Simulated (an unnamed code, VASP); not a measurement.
# TaSe2 in two plane-wave programs, part 2 of 2

One calculation is typed for both programs; each brings its own data sets. How far apart do they land? The structure shown comes from an earlier run, which isn't shown and may have moved the atoms alone.

VASP 6.6.1 and the unnamed code.

So far: The structure; the unnamed code: elastic constants, LDA.

### Step 3. VASP: elastic constants, LDA

Level of this step: LDA; plane waves and PAW (Ta_pv, Se) (VASP).

The same cell, functional (in two slightly different forms), mesh and smearing now go to VASP, with its own data sets.

Lines of VASP's logs that name or quote its potential files are left out.

INCAR

```
SYSTEM = TaSe2
PREC = Accurate
ENCUT = 500
EDIFF = 1E-08
NELM = 120
ISMEAR = 1
SIGMA = 0.25
LREAL = .FALSE.
ALGO = Normal
GGA = CA
NBANDS = 29
LASPH = .TRUE.
LORBIT = 11
LWAVE = .FALSE.
LCHARG = .FALSE.
ISIF = 3
IBRION = 6
NFREE = 2
POTIM = 0.015
NSW = 1
GGA_COMPAT = .FALSE.
KPAR = 2
```

POSCAR

```
TaSe2
1.0
    3.3937783555      0.0000000000      0.0000000000
   -1.6968891778      2.9390982707      0.0000000000
    0.0000000000      0.0000000000     12.2710802914
Ta Se
2 4
Direct
    0.0000000000      0.0000000000      0.2500000000
    0.0000000000      0.0000000000      0.7500000000
    0.3333333333      0.6666666667      0.1143100094
    0.6666666667      0.3333333333      0.6143100094
    0.3333333333      0.6666666667      0.3856899906
    0.6666666667      0.3333333333      0.8856899906
```

KPOINTS

```
Automatic mesh
0
Gamma
4 4 4
0 0 0
```

Potentials, in the order of the species: Ta_pv and Se (LDA family, release 64).

The run is started by

```
$ mpirun -np 2 vasp_std
```

Numbers of over 12 decimals in the logs are rounded to 6 here.

What it wrote:

```text
[banner, memory and clock lines left out]
running    2 mpi-ranks, on    1 nodes
 distrk:  each k-point on    1 cores,    2 groups
 distr:  one band on    1 cores,    1 groups

 POSCAR found type information on POSCAR TaSe
 POSCAR found :  2 types and       6 ions
 LDA part: xc-table for (Slater(with rela. corr.)+CA(PZ))
 , standard interpolation
 POSCAR, INCAR and KPOINTS ok, starting setup
 FFT: planning ... GRIDC
 FFT: planning ... GRID_SOFT
 FFT: planning ... GRID
 WAVECAR not read
 entering main loop
       N       E                     dE             d eps       ncg     rms          rms(c)
DAV:   1     0.336026955472E+03    0.33603E+03   -0.22905E+04   720   0.143E+03
DAV:   2    -0.281252318232E+02   -0.36415E+03   -0.35293E+03   844   0.339E+02
DAV:   3    -0.489020550665E+02   -0.20777E+02   -0.20033E+02   882   0.724E+01
DAV:   4    -0.493176125254E+02   -0.41556E+00   -0.41007E+00   872   0.101E+01
DAV:   5    -0.493264197938E+02   -0.88073E-02   -0.87912E-02   895   0.130E+00    0.228E+01
DAV:   6    -0.475416329310E+02    0.17848E+01   -0.87992E+00   827   0.146E+01    0.108E+01
DAV:   7    -0.473417976947E+02    0.19984E+00   -0.32577E+00   874   0.703E+00    0.414E+00
DAV:   8    -0.472079557294E+02    0.13384E+00   -0.53325E-01   879   0.377E+00    0.775E-01
DAV:   9    -0.472073191573E+02    0.63657E-03   -0.43639E-02   892   0.961E-01    0.328E-01
DAV:  10    -0.472059166290E+02    0.14025E-02   -0.12530E-02   869   0.617E-01    0.139E-01
DAV:  11    -0.472058837530E+02    0.32876E-04   -0.24655E-03   907   0.250E-01    0.113E-01
DAV:  12    -0.472058035543E+02    0.80199E-04   -0.17882E-04   870   0.796E-02    0.490E-02
DAV:  13    -0.472057897898E+02    0.13765E-04   -0.11756E-04   899   0.510E-02    0.502E-03
DAV:  14    -0.472057899312E+02   -0.14134E-06   -0.27354E-06   814   0.104E-02    0.267E-03
DAV:  15    -0.472057899631E+02   -0.31935E-07   -0.14869E-07   886   0.181E-03    0.235E-03
DAV:  16    -0.472057899341E+02    0.29047E-07   -0.60132E-08   774   0.130E-03    0.521E-04
DAV:  17    -0.472057899307E+02    0.33779E-08   -0.28485E-08   675   0.750E-04
   1 F= -.47205790E+02 E0= -.47193017E+02  d E =-.383191E-01
[... from here on, the cycles between the ionic steps are left out ...]
   2 F= -.47193866E+02 E0= -.47179935E+02  d E =-.417930E-01
   3 F= -.47180076E+02 E0= -.47168296E+02  d E =-.353414E-01
  14 F= -.47204371E+02 E0= -.47191635E+02  d E =-.382079E-01
  15 F= -.47204371E+02 E0= -.47191635E+02  d E =-.382078E-01
  16 F= -.47203324E+02 E0= -.47190501E+02  d E =-.384684E-01
  17 F= -.47203324E+02 E0= -.47190501E+02  d E =-.384685E-01
  18 F= -.47205124E+02 E0= -.47192358E+02  d E =-.382982E-01
  19 F= -.47205124E+02 E0= -.47192358E+02  d E =-.382978E-01
  20 F= -.47203027E+02 E0= -.47189843E+02  d E =-.395516E-01
 Finite differences progress:
  Degree of freedom:  10/ 10
  Displacement:        1/  2
  Total:              19/ 20
 bond charge predicted
       N       E                     dE             d eps       ncg     rms          rms(c)
DAV:   1    -0.472031193462E+02   -0.92116E-04   -0.76599E-01   787   0.330E+00    0.461E-01
DAV:   2    -0.472141667929E+02   -0.11047E-01   -0.13326E-01   908   0.100E+00    0.574E-01
DAV:   3    -0.472058308617E+02    0.83359E-02   -0.10434E-01   991   0.665E-01    0.219E-01
DAV:   4    -0.472053828572E+02    0.44800E-03   -0.32882E-03   869   0.157E-01    0.970E-02
DAV:   5    -0.472053635595E+02    0.19298E-04   -0.22371E-04   980   0.719E-02    0.308E-02
DAV:   6    -0.472053633823E+02    0.17724E-06   -0.34800E-05   876   0.243E-02    0.165E-02
DAV:   7    -0.472053619987E+02    0.13836E-05   -0.37861E-06   980   0.928E-03    0.903E-03
DAV:   8    -0.472053614445E+02    0.55421E-06   -0.30126E-06   896   0.709E-03    0.204E-03
DAV:   9    -0.472053614516E+02   -0.70954E-08   -0.36806E-07   908   0.291E-03    0.146E-03
DAV:  10    -0.472053614475E+02    0.40268E-08   -0.33249E-08   813   0.931E-04
  21 F= -.47205361E+02 E0= -.47192957E+02  d E =-.372145E-01
 Finite differences progress:
  Degree of freedom:  10/ 10
  Displacement:        2/  2
  Total:              20/ 20
```

From OUTCAR (step 3):

```text
ion  position               nearest neighbor table
   1  0.000  0.000  0.250-   3 2.57   5 2.57   3 2.57   5 2.57   3 2.57   5 2.57
   2  0.000  0.000  0.750-   4 2.57   6 2.57   4 2.57   6 2.57   4 2.57   6 2.57
   3  0.333  0.667  0.114-   1 2.57   1 2.57   1 2.57
   4  0.667  0.333  0.614-   2 2.57   2 2.57   2 2.57
   5  0.333  0.667  0.386-   1 2.57   1 2.57   1 2.57
   6  0.667  0.333  0.886-   2 2.57   2 2.57   2 2.57

  LATTYP: Found a hexagonal cell.
 ALAT       =     3.3937783555
 C/A-ratio  =     3.6157577207

 Subroutine GETGRP returns: Found 24 space group operations
 (whereof 12 operations were pure point group operations)

The static configuration has the point symmetry D_3d.
 The point group associated with its full space group is D_6h.

 Found     12 irreducible k-points:

   k-points           NKPTS =     12   k-points in BZ     NKDIM =     12   number of bands    NBANDS=     29

   dimension x,y,z NGX =    28 NGY =   28 NGZ =   90
   dimension x,y,z NGXF=    56 NGYF=   56 NGZF=  180

   ENCUT  =  500.0 eV  36.75 Ry    6.06 a.u.   6.19  6.19 22.37*2*pi/ulx,y,z

   NELECT =      46.0000    total number of electrons

 k-points in reciprocal lattice and weights: Automatic mesh
   0.00000000  0.00000000  0.00000000       0.016
   0.25000000  0.00000000  0.00000000       0.094
   0.50000000  0.00000000  0.00000000       0.047
   0.25000000  0.25000000  0.00000000       0.094
   0.00000000  0.00000000  0.25000000       0.031
   0.25000000  0.00000000  0.25000000       0.188
   0.50000000  0.00000000  0.25000000       0.094
   0.25000000  0.25000000  0.25000000       0.188
   0.00000000  0.00000000  0.50000000       0.016
   0.25000000  0.00000000  0.50000000       0.094
   0.50000000  0.00000000  0.50000000       0.047
   0.25000000  0.25000000  0.50000000       0.094

 average (electrostatic) potential at core
       1 -38.4029       2 -38.3904       3 -59.2237       4 -59.2353       5 -59.2403
       6 -59.2328

 E-fermi :   4.7694

 k-point     1 :       0.0000    0.0000    0.0000
  band No.  band energies     occupation
    ...
     17       2.8534      2.00000
     18       3.9074      2.00001
     19       3.9074      2.00001
     20       3.9840      2.00008
     21       3.9840      2.00008
     22       4.9229      0.14778
     23       5.0528     -0.06803
     24       6.2177     -0.00000
     25       7.8867     -0.00000
     26       7.8867     -0.00000
    ...

 k-point     2 :       0.2500    0.0000    0.0000
  band No.  band energies     occupation
    ...
     20       3.3106      2.00000
     21       3.5450      2.00000
     22       4.3880      2.05297
     23       4.4821      2.06899
     24       4.7908      0.85580
     25       7.0022     -0.00000
     26       7.5081     -0.00000
     27       7.9167     -0.00000
     28       7.9365     -0.00000
     29       8.4565     -0.00000

 k-point     3 :       0.5000    0.0000    0.0000
  band No.  band energies     occupation
    ...
     20       3.6451      2.00000
     21       4.0509      2.00037
     22       4.1166      2.00139
     23       4.1553      2.00281
     24       4.5634      1.99185
     25       8.0364     -0.00000
     26       8.1086     -0.00000
     27       8.2788     -0.00000
     28       8.3160     -0.00000
     29       8.4775     -0.00000

  Total        0.2744843      0.2744843      0.0998245     -0.0000000      0.0000000      0.0000000
  in kB        3.5929218      3.5929218      1.3066744     -0.0000000      0.0000000      0.0000000
  external PRESSURE =       2.8308393 kB  Pullay stress =       0.0000000 kB

  energy-cutoff  :      500.00
  volume of cell :      122.40
[...]
--------------------------------------------------------------------------------

 Eigenvectors and eigenvalues of the dynamical matrix
 ----------------------------------------------------

   1 f  =    8.254339 THz    51.863541 2PiTHz  275.335112 cm-1    34.137188 meV
             X         Y         Z           dx          dy          dz
      0.000000  0.000000  3.067770     0.000000   -0.000000   -0.482750
      0.000000  0.000000  9.203310    -0.000000   -0.000000   -0.482750
     -0.000000  1.959399  1.402707    -0.000000    0.000000    0.365344
      1.696889  0.979699  7.538247     0.000000    0.000000    0.365344
     -0.000000  1.959399  4.732833    -0.000000    0.000000    0.365344
      1.696889  0.979699 10.868373     0.000000    0.000000    0.365344

   2 f  =    8.010863 THz    50.333738 2PiTHz  267.213634 cm-1    33.130253 meV
             X         Y         Z           dx          dy          dz
      0.000000  0.000000  3.067770     0.000000   -0.000000   -0.455488
      0.000000  0.000000  9.203310     0.000000    0.000000    0.455488
     -0.000000  1.959399  1.402707    -0.000000    0.000000    0.382446
      1.696889  0.979699  7.538247    -0.000000    0.000000   -0.382446
     -0.000000  1.959399  4.732833    -0.000000    0.000000    0.382446
      1.696889  0.979699 10.868373    -0.000000   -0.000000   -0.382446

   3 f  =    7.233602 THz    45.450064 2PiTHz  241.287001 cm-1    29.915762 meV
             X         Y         Z           dx          dy          dz
      0.000000  0.000000  3.067770     0.000000   -0.000000   -0.000000
      0.000000  0.000000  9.203310     0.000000    0.000000    0.000000
     -0.000000  1.959399  1.402707    -0.000000    0.000000   -0.500000
      1.696889  0.979699  7.538247    -0.000000   -0.000000   -0.500000
     -0.000000  1.959399  4.732833    -0.000000    0.000000    0.500000
      1.696889  0.979699 10.868373    -0.000000   -0.000000    0.500000

   4 f  =    6.984997 THz    43.888032 2PiTHz  232.994430 cm-1    28.887615 meV
             X         Y         Z           dx          dy          dz
      0.000000  0.000000  3.067770    -0.000000    0.000000   -0.000000
      0.000000  0.000000  9.203310     0.000000   -0.000000    0.000000
     -0.000000  1.959399  1.402707     0.000000   -0.000000    0.500000
      1.696889  0.979699  7.538247    -0.000000    0.000000   -0.500000
     -0.000000  1.959399  4.732833     0.000000   -0.000000   -0.500000
      1.696889  0.979699 10.868373    -0.000000    0.000000    0.500000

   5 f  =    6.131412 THz    38.524795 2PiTHz  204.521877 cm-1    25.357470 meV
             X         Y         Z           dx          dy          dz
      0.000000  0.000000  3.067770     0.259699   -0.406976    0.000000
      0.000000  0.000000  9.203310     0.259699   -0.406976    0.000000
     -0.000000  1.959399  1.402707    -0.196520    0.307967    0.000000
      1.696889  0.979699  7.538247    -0.196520    0.307967    0.000000
     -0.000000  1.959399  4.732833    -0.196520    0.307967   -0.000000
      1.696889  0.979699 10.868373    -0.196520    0.307967   -0.000000

   6 f  =    6.131412 THz    38.524795 2PiTHz  204.521877 cm-1    25.357470 meV
             X         Y         Z           dx          dy          dz
      0.000000  0.000000  3.067770    -0.406976   -0.259699    0.000000
      0.000000  0.000000  9.203310    -0.406976   -0.259699    0.000000
     -0.000000  1.959399  1.402707     0.307967    0.196520   -0.000000
      1.696889  0.979699  7.538247     0.307967    0.196520   -0.000000
     -0.000000  1.959399  4.732833     0.307967    0.196520    0.000000
      1.696889  0.979699 10.868373     0.307967    0.196520    0.000000

   7 f  =    6.092200 THz    38.278423 2PiTHz  203.213924 cm-1    25.195304 meV
             X         Y         Z           dx          dy          dz
      0.000000  0.000000  3.067770    -0.251254    0.393741    0.000000
      0.000000  0.000000  9.203310     0.251254   -0.393741    0.000000
     -0.000000  1.959399  1.402707     0.201934   -0.316452   -0.000000
      1.696889  0.979699  7.538247    -0.201934    0.316452    0.000000
     -0.000000  1.959399  4.732833     0.201934   -0.316452    0.000000
      1.696889  0.979699 10.868373    -0.201934    0.316452   -0.000000

   8 f  =    6.092200 THz    38.278423 2PiTHz  203.213924 cm-1    25.195304 meV
             X         Y         Z           dx          dy          dz
      0.000000  0.000000  3.067770     0.393741    0.251254    0.000000
      0.000000  0.000000  9.203310    -0.393741   -0.251254    0.000000
     -0.000000  1.959399  1.402707    -0.316452   -0.201934   -0.000000
      1.696889  0.979699  7.538247     0.316452    0.201934   -0.000000
     -0.000000  1.959399  4.732833    -0.316452   -0.201934   -0.000000
      1.696889  0.979699 10.868373     0.316452    0.201934    0.000000

   9 f  =    4.058566 THz    25.500723 2PiTHz  135.379196 cm-1    16.784874 meV
             X         Y         Z           dx          dy          dz
      0.000000  0.000000  3.067770     0.000000   -0.000000   -0.000000
      0.000000  0.000000  9.203310     0.000000   -0.000000   -0.000000
     -0.000000  1.959399  1.402707    -0.268969    0.421492   -0.000000
      1.696889  0.979699  7.538247     0.268969   -0.421492   -0.000000
     -0.000000  1.959399  4.732833     0.268969   -0.421492   -0.000000
      1.696889  0.979699 10.868373    -0.268969    0.421492   -0.000000

  10 f  =    4.058566 THz    25.500723 2PiTHz  135.379196 cm-1    16.784874 meV
             X         Y         Z           dx          dy          dz
      0.000000  0.000000  3.067770     0.000000   -0.000000   -0.000000
      0.000000  0.000000  9.203310     0.000000   -0.000000   -0.000000
     -0.000000  1.959399  1.402707    -0.421492   -0.268969   -0.000000
      1.696889  0.979699  7.538247     0.421492    0.268969   -0.000000
     -0.000000  1.959399  4.732833     0.421492    0.268969    0.000000
      1.696889  0.979699 10.868373    -0.421492   -0.268969   -0.000000

  11 f  =    3.949338 THz    24.814420 2PiTHz  131.735722 cm-1    16.333140 meV
             X         Y         Z           dx          dy          dz
      0.000000  0.000000  3.067770     0.000000   -0.000000    0.000000
      0.000000  0.000000  9.203310     0.000000   -0.000000    0.000000
     -0.000000  1.959399  1.402707    -0.268963    0.421496   -0.000000
      1.696889  0.979699  7.538247    -0.268963    0.421496    0.000000
     -0.000000  1.959399  4.732833     0.268963   -0.421496    0.000000
      1.696889  0.979699 10.868373     0.268963   -0.421496    0.000000

  12 f  =    3.949338 THz    24.814420 2PiTHz  131.735722 cm-1    16.333140 meV
             X         Y         Z           dx          dy          dz
      0.000000  0.000000  3.067770     0.000000    0.000000    0.000000
      0.000000  0.000000  9.203310    -0.000000   -0.000000    0.000000
     -0.000000  1.959399  1.402707    -0.421496   -0.268963    0.000000
      1.696889  0.979699  7.538247    -0.421496   -0.268963   -0.000000
     -0.000000  1.959399  4.732833     0.421496    0.268963    0.000000
      1.696889  0.979699 10.868373     0.421496    0.268963    0.000000

  13 f  =    1.159044 THz     7.282490 2PiTHz   38.661553 cm-1     4.793420 meV
             X         Y         Z           dx          dy          dz
      0.000000  0.000000  3.067770    -0.000000   -0.000000   -0.540861
      0.000000  0.000000  9.203310    -0.000000    0.000000    0.540861
     -0.000000  1.959399  1.402707    -0.000000   -0.000000   -0.322079
      1.696889  0.979699  7.538247    -0.000000    0.000000    0.322079
     -0.000000  1.959399  4.732833    -0.000000   -0.000000   -0.322079
      1.696889  0.979699 10.868373    -0.000000    0.000000    0.322079
    [... 43 further lines ...]
     -0.000000  1.959399  4.732833     0.339653    0.034244   -0.000000
      1.696889  0.979699 10.868373     0.339653    0.034244   -0.000000

 ELASTIC MODULI CONTR FROM IONIC RELAXATION (kBar)
 Direction    XX          YY          ZZ          XY          YZ          ZX
 --------------------------------------------------------------------------------
 XX        -447.9698    -66.2354   -690.9641      0.0000      0.0000      0.0000
 YY         -66.2354   -447.9698   -690.9641      0.0000     -0.0000     -0.0000
 ZZ        -690.9641   -690.9641  -1856.9687      0.0000     -0.0000     -0.0000
 XY           0.0000      0.0000      0.0000   -190.8672     -0.0000     -0.0000
 YZ           0.0000     -0.0000     -0.0000     -0.0000   -545.8004      0.0000
 ZX          -0.0000      0.0000     -0.0000     -0.0000      0.0000   -545.8001
 --------------------------------------------------------------------------------

 TOTAL ELASTIC MODULI (kBar)
 Direction    XX          YY          ZZ          XY          YZ          ZX
 --------------------------------------------------------------------------------
 XX        1736.2709    682.9253    179.7133     -0.0000      0.0000      0.0000
 YY         682.9253   1736.2709    179.7133     -0.0000     -0.0000     -0.0000
 ZZ         179.7133    179.7133    541.8374     -0.0000     -0.0000     -0.0000
 XY          -0.0000     -0.0000     -0.0000    526.6728     -0.0000     -0.0000
 YZ           0.0000     -0.0000     -0.0000     -0.0000    178.0890     -0.0000
 ZX          -0.0000      0.0000     -0.0000     -0.0000     -0.0000    178.0892
 --------------------------------------------------------------------------------

 total charge
# of ion       s       p       d       tot
------------------------------------------
    1        0.291   6.190   2.379   8.860
    2        0.291   6.190   2.379   8.860
    3        1.475   2.373   0.061   3.909
    4        1.475   2.373   0.061   3.909
    5        1.475   2.373   0.061   3.909
    6        1.475   2.373   0.061   3.909
--------------------------------------------------
tot          6.483  21.874   5.001  33.358

[... 3 further parts left out ...]
```

CONTCAR:

```
TaSe2
   1.00000000000000
     3.3937783554999998    0.0000000000000000    0.0000000000000000
    -1.6968891777999999    2.9390982707000002    0.0000000000000000
     0.0000000000000000    0.0000000000000000   12.2710802914000006
  Ta              Se
     2     4
Direct
     0.0000000000000000    0.0000000000000000    0.2500000000000000
     0.0000000000000000    0.0000000000000000    0.7500000000000000
     0.3333333332999970    0.6666666667000031    0.1130876231354014
     0.6666666667000030    0.3333333332999970    0.6143100094000005
     0.3333333332999970    0.6666666667000030    0.3856899905999995
     0.6666666667000030    0.3333333332999970    0.8856899905999995
```

The last energy, forces, stress and levels in OUTCAR belong to the last displaced cell, not to the cell of POSCAR. The k-mesh is coarse for a metal.

Levels, forces or a CONTCAR printed for this step are those of its last displaced cell, not of the structure at rest.

### Step 4. Comparison

Known differences besides the potentials themselves: the two LDA forms differ slightly; the data sets hold 90 valence electrons in the unnamed code (on its default PAW (the set named soft_2) files) and 46 in VASP; the cutoff is 420 eV in the unnamed code and 500 eV in VASP; VASP's log shows a relativistic correction to its local exchange, the unnamed code's none; VASP takes each elastic constant from one size of strain, the unnamed code from those that its log lists. Total energies have different zeros and are not compared.

The two programs side by side:

```tsv
quantity	unnamed code	VASP	difference
C11 (GPa)	173.7	173.6	+0.04 %
C22 (GPa)	173.7	173.6	+0.04 %
C33 (GPa)	55.5	54.2	+2.45 %
C12 (GPa)	67.2	68.3	-1.63 %
C13 (GPa)	17.5	18.0	-2.45 %
C23 (GPa)	17.5	18.0	-2.45 %
C44 (GPa)	17.6	17.8	-1.40 %
C55 (GPa)	17.6	17.8	-1.40 %
C66 (GPa)	53.3	52.7	+1.13 %
```

### Step 5. Summary of results

```
difference in C33 (elastic constants, LDA) : 2.5 %
```

The difference in C33 is 2.5 % (elastic constants, LDA), within the 5 % picked in this series as the mark of a large difference. The data sets hold unlike numbers of valence electrons (90 in the unnamed code and 46 in VASP), so part of the differences may come from the potentials. How closely two codes agree says nothing of how well the functional describes the real material.

[Lines on the potential files, build, host, timing and source positions are cut from VASP's logs without a mark.]

[Logs are printed without paths, hosts, clocks, repeated set-up lines and the standing remarks that a program may print on its own settings, such as how far it seeks lower states.]

[Hosts, paths, dates, database ids (printed as entryN), source tags and the programs' standing remarks are cut or masked in the printed files.]

[VASP runs that did not converge can be left out without a line of their own.]
